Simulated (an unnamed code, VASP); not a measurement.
# SnS2 (Berndtite-2T) in two plane-wave programs, part 2 of 2

Wanted: the spread between two codes on one cell, functional and k mesh. The cell is taken from a series of runs on this material, whose earlier steps may have relaxed, scaled, displaced or heated it; both programs get it as it stands.

VASP 6.6.1 and the unnamed code.

So far: Set-up; VASP: zone-centre phonons, PBE with D3(BJ).

In doubt: the program warns that the response may not be converged on this k-mesh, which bears on the force constants and all frequencies.

## Step 3: unnamed code: zone-centre phonons, PBE with D3(BJ)

Level of this step: the unnamed code beside VASP: Kohn-Sham DFT, plane waves, PBE with D3(BJ) (unnamed code).

The unnamed code runs on its PAW soft_1 files.

The same cell, functional and mesh now go to the unnamed code, which takes its cutoff from its data sets.

Input file input.yaml:

```yaml
crystal:
  lattice:
    - [3.6303474035, 0.0, 0.0]
    - [-1.8151737017, 3.143973076, 0.0]
    - [0.0, 0.0, 5.4580926317]
  atoms:
    - { symbol: S, position: [0.3333333333, 0.6666666667, 0.270264181] }
    - { symbol: S, position: [0.6666666667, 0.3333333333, 0.729735819] }
    - { symbol: Sn, position: [0.0, 0.0, 0.0] }
kpoints:
  mp_grid: { grid: [12, 12, 8] }
hamiltonian:
  xc: pbe
  dispersion: d3bj
  pseudopotentials: { kind: paw, paw: { folder: soft_1 } }
scf:
  occupations: { method: fixed }
output:
  eigenvalues: true
phonons:
  method: dfpt
  dielectric: true
  rigid_motions: translations
```

Command:

```console
$ dft run input.yaml --threads 4 --pin off --max-ram 10240MiB --backend cpu --events-out ev --progress --plain --runs-dir out
```

Numbers of over 12 decimals in the logs are rounded to 6 here.

Output:

```text
Engine: dft, x86_64-unknown-linux-gnu
Pseudopotentials: kind: paw
Pseudopotential: S, paw, valence charge 6, recommended cutoff 420 eV (normal), soft_1/S.paw
Pseudopotential: Sn, paw, valence charge 14, recommended cutoff 420 eV (normal), soft_1/Sn.paw
Functional definition: PBE
  parameter kappa = 0.804
  parameter beta = 0.066725
  exchange = pbe_x(kappa = kappa, mu = beta*pi^2/3)
  correlation = pbe_c(beta = beta)
Crystal: 3 atoms, lattice volume = 62.297 Å³
Basis set: ecut = 420 eV, 1183 PW (Γ), exchange–correlation on 50×50×80 points (8 copies of the dense FFT grid, shifted against one another)
Bands: 17, of which v1, the nominal top of the filled ones, is band 13 counted from 1 (12 counted from 0)
Symmetry: 12 space group operations
k-points: 320 of 1152 (irreducible under 2 space group operations, time reversal used)
Non-local potential: S, projectors of the file, l = 0: 2, l = 1: 2, l = 2: 1
Non-local potential: Sn, projectors of the file, l = 0: 2, l = 1: 2, l = 2: 2, l = 3: 1
PAW form: soft (Blöchl's): semilocal exchange-correlation on the pseudo side does not see the compensation charge
PAW one-centre angular grid: S, 110 points (default); XC on 64 Gauss nodes
PAW one-centre angular grid: Sn, 590 points (default); XC on 64 Gauss nodes
Initial density: superposition of atomic densities (chi_scale 0.1, normalization cell, long waves kept (reshape's long-wave potential 0.05 eV rms))
Initial wavefunctions: pseudopotential atomic-orbital guess
Functional: x = pbe(κ = 0.804, μ = 0.219515), c = pbe(β = 0.066725)
SCF iter   1: F=—  HF=-7830.634764 eV  |F-HF|=—  |Δ(HF+E_count)|=         —  Δρ=3.39e-2  dr2=8.25e-1  ethr=3.10e-3  ⟨swp⟩=5.0  Hψ=26731  notcnv=0  defer=606
preconditioner: auto → Resta (q_TF=auto, 2.359 Å⁻¹)  ε∞=3.2  [insulator: Δε(μ)=1.039 eV  Ē_g=16.305 eV  n_scr=22 (ndim 8)  ℏωp=24.0 eV  f_vac=0.000  ε∞_Penn≈3.2]
SCF iter   2: F=—  HF=-7830.451306 eV  |F-HF|=—  |Δ(HF+E_count)|=   1.83e-1  Δρ=1.77e-2  dr2=1.88e-1  ethr=3.10e-3  ⟨swp⟩=2.0  Hψ=8537  notcnv=0  defer=594
SCF iter   3: F=—  HF=-7830.426602 eV  |F-HF|=—  |Δ(HF+E_count)|=   2.47e-2  Δρ=3.29e-3  dr2=4.93e-3  ethr=7.22e-4  ⟨swp⟩=2.0  Hψ=7705  notcnv=0  defer=624
SCF iter   4: F=—  HF=-7830.428963 eV  |F-HF|=—  |Δ(HF+E_count)|=   2.36e-3  Δρ=8.17e-4  dr2=6.02e-4  ethr=1.90e-5  ⟨swp⟩=3.2  Hψ=11894  notcnv=0  defer=635
SCF iter   5: F=—  HF=-7830.428827 eV  |F-HF|=—  |Δ(HF+E_count)|=   1.36e-4  Δρ=2.60e-4  dr2=6.41e-5  ethr=2.32e-6  ⟨swp⟩=2.0  Hψ=10245  notcnv=0  defer=635
SCF iter   6: F=—  HF=-7830.428896 eV  |F-HF|=—  |Δ(HF+E_count)|=   6.90e-5  Δρ=1.52e-4  dr2=3.61e-5  ethr=2.46e-7  ⟨swp⟩=2.3  Hψ=8689  notcnv=0  defer=631
SCF iter   7: F=—  HF=-7830.428888 eV  |F-HF|=—  |Δ(HF+E_count)|=   8.06e-6  Δρ=5.04e-5  dr2=2.79e-6  ethr=1.39e-7  ⟨swp⟩=2.0  Hψ=6776  notcnv=0  defer=283
SCF iter   8: F=—  HF=-7830.428888 eV  |F-HF|=—  |Δ(HF+E_count)|=   8.23e-8  Δρ=5.81e-6  dr2=2.21e-8  ethr=1.07e-8  ⟨swp⟩=2.2  Hψ=7741  notcnv=0  defer=10
SCF iter   9: F=—  HF=-7830.428888 eV  |F-HF|=—  |Δ(HF+E_count)|=   6.52e-8  Δρ=1.72e-6  dr2=3.55e-9  ethr=8.52e-11  ⟨swp⟩=3.1  Hψ=9918  notcnv=0  defer=10
SCF iter  10: F=-7830.428888 eV  HF=-7830.428888 eV  |F-HF|=7.73e-11  |Δ(HF+E_count)|=   2.67e-9  Δρ=2.59e-7  dr2=5.21e-11  ethr=1.00e-12  ⟨swp⟩=9.9  Hψ=44170  notcnv=0
SCF 1 converged in 10 iterations: F = -7830.428888 eV  dr2 = 5.21e-11
  greatest PAW one-centre occupation: 0.993 electrons in one spin orbital (limit 2), on the Sn atom at site 2 (counted from 0), in its partial waves of l = 2
DFPT response loops at Γ: preconditioner auto → Resta (q_TF=auto, 2.359 Å⁻¹)  ε∞=8.0 (no band partly filled); β = 1.00, the filter's whole step (`scf.mixing.beta` (0.50) is not read by the response loops at its default; to damp them type it under 1.00, their step now; it binds the ground state too); Broyden in place of MSR1
── the response to a field inside a basis, on 12×12×8 k-points: an SCF that follows is theirs, and a resumed run solves both again ──
Bands: 14, of which v1, the nominal top of the filled ones, is band 13 counted from 1 (12 counted from 0)
k-points: 312 of 1152 (irreducible under 4 space group operations)
Initial density: handed on by an earlier stage of this run
Initial wavefunctions: pseudopotential atomic-orbital guess (no wavefunctions were taken with the density)
Eigensolver: Dense (312 Hₖ)
SCF iter   1: F=—  HF=-7830.419698 eV  |F-HF|=—  |Δ(HF+E_count)|=         —  Δρ=1.08e-4  dr2=1.22e-6  ethr=1.00e-1
preconditioner: auto → Resta (q_TF=auto, 2.359 Å⁻¹)  ε∞=4.1  [insulator: Δε(μ)=0.958 eV  Ē_g=13.569 eV  n_scr=22 (ndim 8)  ℏωp=24.0 eV  f_vac=0.007  ε∞_Penn≈4.1]
SCF iter   2: F=—  HF=-7830.419701 eV  |F-HF|=—  |Δ(HF+E_count)|=   2.99e-6  Δρ=5.78e-5  dr2=3.98e-7  ethr=4.69e-9
SCF iter   3: F=-7830.419702 eV  HF=-7830.419702 eV  |F-HF|=8.19e-9  |Δ(HF+E_count)|=   1.25e-6  Δρ=6.23e-6  dr2=1.52e-8  ethr=1.53e-9
SCF 1 converged in 3 iterations: F = -7830.419702 eV  dr2 = 1.52e-8
DFPT response loops at Γ: preconditioner auto → Resta (q_TF=auto, 2.359 Å⁻¹)  ε∞=7.9 (no band partly filled); β = 1.00, the filter's whole step (`scf.mixing.beta` (0.50) is not read by the response loops at its default; to damp them type it under 1.00, their step now; it binds the ground state too); Broyden in place of MSR1
WARN: field response: inside a basis, on 12×12×8 points, no mesh in reach settles it: take ε∞, Z* and everything formed from them with what they may err, as stated (eps_inf_uncertainty, zstar_uncertainty_e), and compare with field_mesh: kpoints on a denser kpoints.mp_grid
WARN: field response: ε∞ stands inside a basis, on 12×12×8 points; the force constants stand on the 12×12×8 k-mesh, whose period is 12.73 times the interband length at k = (0.0000, 0.0000, 0.0000), direct gap 1.515 eV, under 14: take them and everything formed from them as unconverged, and compare with a denser kpoints.mp_grid
SCF converged after 10 iterations
Free energy (F): -7830.428888 eV
Harris-Foulkes:  -7830.428888 eV  (|F-HF|=7.73e-11)
Internal energy: -7830.428888 eV  (E = F + TS)
E sigma→0 (E₀):  -7830.428888 eV
Fermi energy:    8.230488 eV
--- Per-component energies (eV) ---
  E_band       = -87.834471
  E_kinetic    = 381.200255
  E_local      = -1531.686557  (includes V_loc(G=0)·N_el)
  E_nonlocal   = 214.798259
  E_hartree    = 719.956259
  E_xc         = -303.365283
  E_vxc        = -245.525000  (∫ρ·V_xc dr)
  E_paw        = -5589.194769  (= ΣΔE_a)
  E_vpaw       = -346.534301  (= ΣTr[D̂ρ^β])
  E_aug_tail   = 0.000299  (compensation charges beyond the density's cutoff)
  E_ewald      = -1721.058690
  E_disp       = -1.078661  (pairwise vdW)
  E_smearing   = -0.000000  (= −TS)
  E_closure    = 0.000000  (closes the sum)
  Σ components = -7830.428888   (vs F -7830.428888, Δ=0.00e0)
--- Band table (eV; the first three rows and the last of 320) ---
  k-point 0: bands = [... 9 lower, 7.1479, 7.2576, 7.2576, 8.2137, 9.7290, 11.3909, 13.3398, 13.3398]
  k-point 1: bands = [... 9 lower, 7.0775, 7.3449, 7.3449, 7.7374, 10.0886, 11.4204, 13.2520, 13.2520]
  k-point 2: bands = [... 9 lower, 6.9977, 6.9977, 7.4666, 7.4666, 10.6440, 11.4890, 13.0542, 13.0542]
  k-point 319: bands = [... 9 lower, 3.9610, 4.7187, 7.4585, 7.5167, 10.7584, 13.0811, 13.5764, 14.4585]
--- Phonons (Γ-DFPT): 4 representative perturbations + reference, on 320 of 1152 k-points (Σ response iterations 12) ---
  k mesh reduced under 2 symmetry operations, with k and −k counted as one. Each operation leaves every solved perturbation unchanged. A smaller set is not considered because the run solves the response to a homogeneous field
  ASR residual: 1.126e-4 → 0.000e0 eV/Å²; symmetrization residual: 5.667e-6 eV/Å²
  pairwise dispersion correction: d3bj (s6 = 1.0, s8 = 0.7875, a1 = 0.4289, a2_bohr = 4.4407), with the weights of each atom's references fixed at the reference crystal's, and the forces and stress that the weights' published response gives there kept as a pressure on the atom's counted neighbours (hamiltonian.dispersion)
  ASR residual per site (eV/Å²): 2.89e-5 2.89e-5 1.13e-4
  Γ frequencies (cm⁻¹): 0.00 0.00 0.00 212.15 212.15 230.34 230.34 321.04 337.97
  ε∞ (high-frequency dielectric tensor):
        9.755879    -0.000000    -0.000000
       -0.000000     9.755879     0.000000
       -0.000000     0.000000     9.349055
  ε⁰ (static dielectric tensor: ions relaxed, cell fixed):
       20.259623     0.000000    -0.000000
        0.000000    20.259623     0.000000
       -0.000000     0.000000    10.380762
  ε⁰ − ε∞ (ionic part):
       10.503744     0.000000    -0.000000
        0.000000    10.503744     0.000000
       -0.000000     0.000000     1.031707
  softest optical mode at Γ: 212.15 cm⁻¹; the repairs (sum rule, projections) moved no ω² at Γ by more than (0.83 cm⁻¹)²
  Born effective charges Z* (e; rows j = field, columns β = displacement):
    site 0:
        -2.49586    0.00000    0.00000
         0.00000   -2.49586   -0.00000
         0.00000   -0.00000   -1.24613
    site 1:
        -2.49586    0.00000    0.00000
         0.00000   -2.49586   -0.00000
         0.00000   -0.00000   -1.24613
    site 2:
         4.99171   -0.00000   -0.00000
        -0.00000    4.99171    0.00000
        -0.00000    0.00000    2.49227
  Z* charge neutrality: 3.160e-3 e pre-enforcement
  solved inside a basis spanned on kpoints, on 12×12×8 k-points, which do not settle them: ε∞ is read to err by 8.1e-2, Z* by 4.8e-2 e (field_mesh: kpoints solves on kpoints); Z* is corrected for what the basis lacks
  optical modes at Γ without the LO–TO term, one row a degenerate level:
      ω (cm⁻¹)  modes    IR ((D/Å)²/amu)
        212.15      2            27.6158
        230.34      2             0.0000
        321.04      1             0.0000
        337.97      1             3.4421
  optical modes at Γ + LO–TO along q̂ = [1.0000, 0.0000, 0.0000]:
      ω (cm⁻¹)  modes    IR ((D/Å)²/amu)
        212.15      1            13.8079
        230.34      2             0.0000
[...]
optical modes at Γ + LO–TO along q̂ = [0.0000, 1.0000, 0.0000]:
      ω (cm⁻¹)  modes    IR ((D/Å)²/amu)
[...]
230.34      2             0.0000
        305.72      1            13.8079
        321.04      1             0.0000
        337.97      1             3.4421
  optical modes at Γ + LO–TO along q̂ = [0.0000, 0.0000, 1.0000]:
      ω (cm⁻¹)  modes    IR ((D/Å)²/amu)
        212.15      2            27.6158
        230.34      2             0.0000
        321.04      1             0.0000
        356.13      1             3.4421
```

The job ended after 4.5 min (4 threads of Intel Xeon at 2.50GHz (Skylake/Cascade Lake), shared host; peak memory 2 GiB).

## Step 4: Differences

Known differences besides the potentials themselves: fixed occupations in the unnamed code, narrow Gaussian smearing in VASP; the cutoff is 420 eV in the unnamed code and 500 eV in VASP; the unnamed code takes the dispersion share of the force constants at frozen C6 weights, VASP differentiates the full forces; VASP uses finite displacements, the unnamed code perturbation theory. Total energies have different zeros and are not compared.

Both answers:

| quantity | unnamed code | VASP | difference |
| --- | --- | --- | --- |
| optical mode 1 to 2 (cm⁻¹) | 212.2 | 210.7 | +0.69 % |
| optical mode 3 to 4 (cm⁻¹) | 230.3 | 229.3 | +0.46 % |
| optical mode 5 (cm⁻¹) | 321.0 | 321.4 | -0.11 % |
| optical mode 6 (cm⁻¹) | 338.0 | 338.1 | -0.04 % |

Modes are paired by rising frequency, not by their patterns, so a pair may set unlike modes beside each other; they are those without the splitting of longitudinal modes.

## Step 5: Results

| Property | Result |
| --- | --- |
| r.m.s. difference of the optical zone-centre modes, each program's sorted by frequency (zone-centre phonons, PBE with D3(BJ)) | 1.0 cm⁻¹ |
| difference in optical mode 1 to 2 (zone-centre phonons, PBE with D3(BJ)) | +0.7 % |

**Reading.** The r.m.s. difference of the optical zone-centre modes, each program's sorted by frequency is 1.0 cm⁻¹ (zone-centre phonons, PBE with D3(BJ)). Among the rows given in per cent, the largest difference of the zone-centre phonons, PBE with D3(BJ) pair is in optical mode 1 to 2, +0.7 %. Such differences can come from data sets, numerical settings and the points named under the comparisons, not from the functional's error against experiment.

[Lines on the potential files, build, host, timing and source positions are cut from VASP's logs without a mark.]

[Logs are printed without paths, hosts, clocks, repeated set-up lines and the standing remarks that a program may print on its own settings, such as how far it seeks lower states.]

[Hosts, paths, dates, database ids (printed as entryN), source tags and the programs' standing remarks are cut or masked in the printed files.]

[VASP runs that did not converge can be left out without a line of their own.]
